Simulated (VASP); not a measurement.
# BaTiO3: X-ray absorption with a core hole, part 2 of 3

Wanted: the near-edge structure of BaTiO3. The cell has space group P4/mmm. Within 0.03 Å the cell has the higher symmetry Pm-3m, so small anisotropies below come from that deviation of the entry. The start is a cell from a database of measured crystal structures.

VASP 6.6.1, plane waves and PAW; the level of theory is named at each step.

Still holding for the runs below: This run has no spin polarisation, although Ti can carry a moment.

So far: The starting structure; Supercell without a hole.

## (3) K edge, Wyckoff site O e, full hole

This step: supercell core-hole method, PBE, full hole, no spin polarisation; plane waves and PAW (O, Ba_sv_GW, Ti_sv, O) (VASP 6.6.1).

One core electron is taken from the first atom, which POSCAR lists as a species of its own, and NELECT stays that of the neutral valence shell, so the cell is charged against a background. NBANDS covers the range above the edge. The first density still holds the charge taken from the core, which is what the BRMIX lines of the log report.

Input file INCAR:

```
SYSTEM = BaTiO3
PREC = Accurate
ENCUT = 400
EDIFF = 1E-06
NELM = 100
ISMEAR = 0
SIGMA = 0.05
LREAL = .FALSE.
ALGO = Normal
GGA = PE
NBANDS = 120
LASPH = .TRUE.
LWAVE = .FALSE.
LCHARG = .FALSE.
KPAR = 2
ICORELEVEL = 2
CLNT = 1
CLN = 1
CLL = 0
CLZ = 1
CH_LSPEC = .TRUE.
CH_NEDOS = 1500
CH_SIGMA = 0.5
NELECT = 80
```

Input file POSCAR:

```
BaTiO3
1.0
   -3.9998000000      3.9998000000      0.0000000000
   -3.9998000000     -3.9998000000      0.0000000000
    3.9998000000      0.0000000000      4.0180000000
O Ba Ti O
1 2 2 5
Direct
    0.0000000000      0.5000000000      0.5000000000
    0.5000000000      0.5000000000      0.0000000000
    0.0000000000      0.0000000000      0.0000000000
    0.7500000000      0.2500000000      0.5000000000
    0.2500000000      0.7500000000      0.5000000000
    0.5000000000      0.0000000000      0.5000000000
    0.5000000000      0.5000000000      0.5000000000
    0.0000000000      0.0000000000      0.5000000000
    0.5000000000      0.0000000000      0.0000000000
    0.0000000000      0.5000000000      0.0000000000
```

Input file KPOINTS:

```
Automatic mesh
0
Gamma
3 3 3
0 0 0
```

PAW data sets: O, Ba_sv_GW, Ti_sv and O (PBE family, release 64).

Command:

```
$ mpirun -np 8 vasp_std
```

What it wrote:

```text
[banner, memory and clock lines left out]
running    8 mpi-ranks, on    1 nodes
 distrk:  each k-point on    4 cores,    2 groups
 distr:  one band on    1 cores,    4 groups

 POSCAR found type information on POSCAR O BaTiO
 POSCAR found :  4 types and      10 ions
|                                                                             |
|           W    W    AA    RRRRR   N    N  II  N    N   GGGG   !!!           |
|           W    W   A  A   R    R  NN   N  II  NN   N  G    G  !!!           |
|           W    W  A    A  R    R  N N  N  II  N N  N  G       !!!           |
|           W WW W  AAAAAA  RRRRR   N  N N  II  N  N N  G  GGG   !            |
|           WW  WW  A    A  R   R   N   NN  II  N   NN  G    G                |
|           W    W  A    A  R    R  N    N  II  N    N   GGGG   !!!           |
|                                                                             |
|     For optimal performance we recommend to set                             |
|       NCORE = 2 up to number-of-cores-per-socket                            |
|     NCORE specifies how many cores store one orbital (NPAR=cpu/NCORE).      |
|     This setting can greatly improve the performance of VASP for DFT.       |
|     The default, NCORE=1 might be grossly inefficient on modern             |
|     multi-core architectures or massively parallel machines. Do your        |
|     Unfortunately you need to use the default for GW and RPA                |
|     calculations (for HF NCORE is supported but not extensively tested      |
|     yet).                                                                   |
|                                                                             |

 LDA part: xc-table for (Slater+PW92), standard interpolation
 POSCAR, INCAR and KPOINTS ok, starting setup
 FFT: planning ... GRIDC
 FFT: planning ... GRID_SOFT
 FFT: planning ... GRID
 WAVECAR not read
 entering main loop
       N       E                     dE             d eps       ncg     rms          rms(c)
DAV:   1     0.773992007494E+03    0.77399E+03   -0.23411E+04  1920   0.619E+02
DAV:   2    -0.127963458206E+03   -0.90196E+03   -0.78998E+03  1992   0.241E+02
DAV:   3    -0.251016846286E+03   -0.12305E+03   -0.11768E+03  2112   0.955E+01
DAV:   4    -0.261425126436E+03   -0.10408E+02   -0.10149E+02  3400   0.241E+01
DAV:   5    -0.261657025356E+03   -0.23190E+00   -0.23165E+00  2840   0.389E+00BRMIX: very serious problems
 the old and the new charge density differ
 old charge density:    81.00000 new   80.00000
BRMIX: very serious problems
 the old and the new charge density differ
 old charge density:    81.00000 new   80.00000
    0.387E+01
DAV:   6    -0.228381884697E+03    0.33275E+02   -0.27859E+01  2888   0.352E+01    0.139E+01
DAV:   7    -0.227875667137E+03    0.50622E+00   -0.10068E+01  2312   0.142E+01    0.989E+00
DAV:   8    -0.227105808367E+03    0.76986E+00   -0.10272E+00  2320   0.573E+00    0.439E+00
DAV:   9    -0.227103591233E+03    0.22171E-02   -0.35098E-01  2640   0.178E+00    0.217E+00
DAV:  10    -0.227118765278E+03   -0.15174E-01   -0.44967E-02  2296   0.108E+00    0.104E+00
DAV:  11    -0.227105853128E+03    0.12912E-01   -0.16370E-02  2120   0.873E-01    0.286E-01
DAV:  12    -0.227105334359E+03    0.51877E-03   -0.17285E-03  2728   0.160E-01    0.156E-01
DAV:  13    -0.227105298714E+03    0.35645E-04   -0.19312E-04  2808   0.551E-02    0.737E-02
DAV:  14    -0.227105275371E+03    0.23344E-04   -0.58592E-05  2608   0.503E-02    0.241E-02
DAV:  15    -0.227105268719E+03    0.66515E-05   -0.28989E-05  2264   0.295E-02    0.123E-02
DAV:  16    -0.227105267818E+03    0.90162E-06   -0.33538E-06  2272   0.903E-03
   1 F= -.22710527E+03 E0= -.22710527E+03  d E =-.389100E-20
 Starting Core_Hole_Spec
 Ending Core_Hole_Spec
```

The job ended after 55 s (8 MPI ranks of AMD EPYC 7R43, shared host; peak memory 1.2 GiB; 7.1 min of CPU time).

From OUTCAR (step 3):

```text
NELECT = 80

 ion  position               nearest neighbor table
   1  0.000  0.500  0.500-   4 2.00   5 2.00
   2  0.500  0.500  0.000-
   3  0.000  0.000  0.000-
   4  0.750  0.250  0.500-   1 2.00   6 2.00   7 2.00   8 2.00  10 2.01   9 2.01
   5  0.250  0.750  0.500-   1 2.00   6 2.00   7 2.00   8 2.00   9 2.01  10 2.01
   6  0.500  0.000  0.500-   4 2.00   5 2.00
   7  0.500  0.500  0.500-   4 2.00   5 2.00
   8  0.000  0.000  0.500-   4 2.00   5 2.00
   9  0.500  0.000  0.000-   4 2.01   5 2.01
  10  0.000  0.500  0.000-   5 2.01   4 2.01

 Found      8 irreducible k-points:

   k-points           NKPTS =      8   k-points in BZ     NKDIM =      8   number of bands    NBANDS=    120

 the core state eigenenergies are
   1-  1s   -564.8832
   2-  1s -37234.6108  2s  -5872.0826  2p  -5263.2930  3s  -1227.5727  3p  -1032.5069
       3d   -749.4652  4s   -228.6639  4p   -165.7671  4d    -74.4997
   3-  1s -37234.6108  2s  -5872.0826  2p  -5263.2930  3s  -1227.5727  3p  -1032.5069
       3d   -749.4652  4s   -228.6639  4p   -165.7671  4d    -74.4997
   4-  1s  -4857.7898  2s   -526.7945  2p   -434.0534
   5-  1s  -4857.7898  2s   -526.7945  2p   -434.0534
   6-  1s   -498.9054
   7-  1s   -498.8262
   8-  1s   -498.8262
   9-  1s   -498.8092
  10-  1s   -498.8092

 E-fermi :   5.8347

 k-point     1 :       0.0000    0.0000    0.0000
  band No.  band energies     occupation
    ...
     36       4.8737      2.00000
     37       4.8825      2.00000
     38       5.4298      2.00000
     39       5.4367      2.00000
     40       5.5180      2.00000
     41       6.9684      0.00000
     42       6.9752      0.00000
     43       7.1001      0.00000
     44       8.8731      0.00000
     45       9.1589      0.00000
    ...

 k-point     2 :       0.3333    0.0000    0.0000
  band No.  band energies     occupation
    ...
     36       4.2439      2.00000
     37       4.7626      2.00000
     38       4.8777      2.00000
     39       4.9601      2.00000
     40       5.1304      2.00000
     41       7.6614      0.00000
     42       7.7385      0.00000
     43       7.9197      0.00000
     44       8.7081      0.00000
     45       8.7466      0.00000
    ...

  Total      -11.2445173    -15.4096952    -16.0791856      0.0000000     -0.0000000      0.0000000
  in kB     -140.1312250   -192.0384314   -200.3817435      0.0000000     -0.0000000      0.0000000
  external PRESSURE =    -177.5171333 kB  Pullay stress =       0.0000000 kB

 POSITION                                       TOTAL-FORCE (eV/Angst)
 -----------------------------------------------------------------------------------
      0.00000     -1.99990      2.00900         0.000000      0.000000      0.000000
     -3.99980      0.00000      0.00000         0.000000     -0.000000      0.000000
      0.00000      0.00000      0.00000         0.000000     -0.000000      0.000000
     -1.99990      1.99990      2.00900         3.651117      0.000000      0.000000
     -1.99990     -1.99990      2.00900        -3.651117      0.000000      0.000000
      0.00000      1.99990      2.00900         0.000000      0.000000      0.000000
     -1.99990      0.00000      2.00900         0.000000      0.000000      0.000000
      1.99990      0.00000      2.00900         0.000000     -0.000000      0.000000
     -1.99990      1.99990      0.00000         0.000000      0.000000      0.000000
     -1.99990     -1.99990      0.00000         0.000000      0.000000      0.000000
 -----------------------------------------------------------------------------------
    total drift:                               -0.000000     -0.000000     -0.000000

  FREE ENERGIE OF THE ION-ELECTRON SYSTEM (eV)
  ---------------------------------------------------
  free  energy   TOTEN  =      -227.1052678176 eV

  energy  without entropy=     -227.1052678176  energy(sigma->0) =     -227.10526782

[... 7 parts as in an earlier step ...]

[... 4 further parts left out ...]
```

This step gave:

```yaml
free_energy_toten: -227.1053 eV
fermi_energy: 5.835 eV
```

The imaginary dielectric function times 10^5 has structure finer than the step of the table below, so its rows give means over 1 eV, whole bins alone (the curve runs from 516 to 561 eV). Peaks (eV: height): xx 524.5: 35.0, 526.2: 47.2, 536.4: 61.3; yy 523.0: 23.7, 528.5: 30.9, 531.6: 18.2, 536.2: 20.1, 538.2: 16.8, 543.5: 24.8, 551.6: 25.1; zz 523.0: 24.0, 528.6: 31.0, 531.6: 18.3, 536.2: 20.3, 538.1: 16.3, 543.5: 23.4, 551.7: 26.5.

Smoothed further by a Gaussian, to a width of roughly 1 to 1.2 eV in all; heights scale with one over the cell volume; the energy axis is the program's own, and the fall at its high end is where NBANDS ends. Imaginary dielectric function times 10^5 against photon energy; means over each step:

```
photon energy (eV)      xx       yy       zz
               518       0  0.00177  0.00178
               519       0    0.107    0.105
               520  1.3e-4    0.362    0.350
               521  0.0596    0.448    0.463
               522   0.932     8.50     8.72
               523    2.88     21.5     21.8
               524    22.1     8.42     8.37
               525    31.0    0.858    0.862
               526    42.6     3.66     3.88
               527    27.5     15.3     15.4
               528    10.8     27.5     27.1
               529    10.2     26.5     26.7
               530    8.01     10.5     10.6
               531    12.2     12.9     12.9
               532    5.30     15.4     15.6
               533    4.62     12.6     13.0
               534    6.36     13.0     12.8
               535    27.6     11.6     11.5
               536    53.8     18.0     18.1
               537    45.4     13.9     14.3
               538    17.9     15.6     15.2
               539    5.96     10.0     9.42
               540    3.62     6.32     6.01
               541    4.43     7.93     7.90
               542    2.87     9.64     10.3
               543    2.21     19.4     19.2
               544    5.87     19.3     18.1
               545    6.19     8.92     8.65
               546    4.80     7.83     7.83
               547    2.65     5.53     5.73
               548    5.43     4.15     4.34
               549    4.01     4.94     5.24
               550    5.87     12.6     13.5
               551    6.70     22.3     22.9
               552    5.74     22.3     23.6
               553    1.49     7.45     7.45
               554  0.0887    0.445    0.392
               555  2.6e-4  0.00123  0.00101
```

The smoothed xx curve reaches a tenth of its top at about 523 eV.

## (4) K edge, Wyckoff site O e, no hole

This step: supercell core-hole method, PBE, no hole, no spin polarisation; plane waves and PAW (O, Ba_sv_GW, Ti_sv, O) (VASP 6.6.1).

With CLZ = 0 the final states feel no hole, which shows what the hole does. NBANDS covers the range above the edge.

Changes to INCAR since step 3:

```diff
@@ -19,3 +19,3 @@
 CLL = 0
-CLZ = 1
+CLZ = 0
 CH_LSPEC = .TRUE.
@@ -23,2 +23 @@
 CH_SIGMA = 0.5
-NELECT = 80
```

POSCAR is that of step 3.

KPOINTS is that of step 3.

Command:

```
$ mpirun -np 8 vasp_std
```

What it wrote:

```text
[banner, memory and clock lines left out]
running    8 mpi-ranks, on    1 nodes
 distrk:  each k-point on    4 cores,    2 groups
 distr:  one band on    1 cores,    4 groups

 POSCAR found type information on POSCAR O BaTiO
 POSCAR found :  4 types and      10 ions
 [... a notice as in an earlier step ...]

 LDA part: xc-table for (Slater+PW92), standard interpolation
 POSCAR, INCAR and KPOINTS ok, starting setup
 FFT: planning ... GRIDC
 FFT: planning ... GRID_SOFT
 FFT: planning ... GRID
 WAVECAR not read
 entering main loop
       N       E                     dE             d eps       ncg     rms          rms(c)
DAV:   1     0.896505330569E+03    0.89651E+03   -0.23278E+04  1920   0.619E+02
DAV:   2     0.218649131970E+02   -0.87464E+03   -0.76433E+03  1976   0.237E+02
DAV:   3    -0.956849006485E+02   -0.11755E+03   -0.11208E+03  2144   0.923E+01
DAV:   4    -0.105390273505E+03   -0.97054E+01   -0.94607E+01  3336   0.234E+01
DAV:   5    -0.105637474209E+03   -0.24720E+00   -0.24693E+00  2744   0.358E+00    0.320E+01
DAV:   6    -0.841348380987E+02    0.21503E+02   -0.18574E+01  2720   0.305E+01    0.126E+01
DAV:   7    -0.834664529962E+02    0.66839E+00   -0.68347E+00  2400   0.120E+01    0.935E+00
DAV:   8    -0.833122416053E+02    0.15421E+00   -0.61225E-01  2664   0.281E+00    0.757E+00
DAV:   9    -0.831543935730E+02    0.15785E+00   -0.15845E-01  2536   0.365E+00    0.275E+00
DAV:  10    -0.831089325793E+02    0.45461E-01   -0.20880E-01  2352   0.157E+00    0.175E+00
DAV:  11    -0.830687443963E+02    0.40188E-01   -0.80638E-03  2368   0.807E-01    0.445E-01
DAV:  12    -0.830695053136E+02   -0.76092E-03   -0.59867E-03  2864   0.335E-01    0.348E-01
DAV:  13    -0.830685437219E+02    0.96159E-03   -0.17967E-03  2400   0.201E-01    0.221E-01
DAV:  14    -0.830684239197E+02    0.11980E-03   -0.91233E-05  2792   0.568E-02    0.131E-01
DAV:  15    -0.830684065054E+02    0.17414E-04   -0.16252E-04  2584   0.347E-02    0.202E-02
DAV:  16    -0.830684116771E+02   -0.51717E-05   -0.85626E-06  2608   0.130E-02    0.218E-02
DAV:  17    -0.830684026873E+02    0.89898E-05   -0.39572E-06  2592   0.171E-02    0.135E-02
DAV:  18    -0.830684019079E+02    0.77941E-06   -0.97919E-07  2104   0.335E-03
   1 F= -.83068402E+02 E0= -.83068402E+02  d E =-.376559E-37
 Starting Core_Hole_Spec
 Ending Core_Hole_Spec
```

The job ended after 60 s (8 MPI ranks; peak memory 1.2 GiB; 7.9 min of CPU time).

[end of part 2 of 3]

[Lines on the potential files, build, host, timing and source positions are cut from VASP's logs without a mark.]

[Logs are printed without paths, hosts, clocks, repeated set-up lines and the standing remarks that a program may print on its own settings, such as how far it seeks lower states.]

[Hosts, paths, dates, database ids (printed as entryN), source tags and the programs' standing remarks are cut or masked in the printed files.]
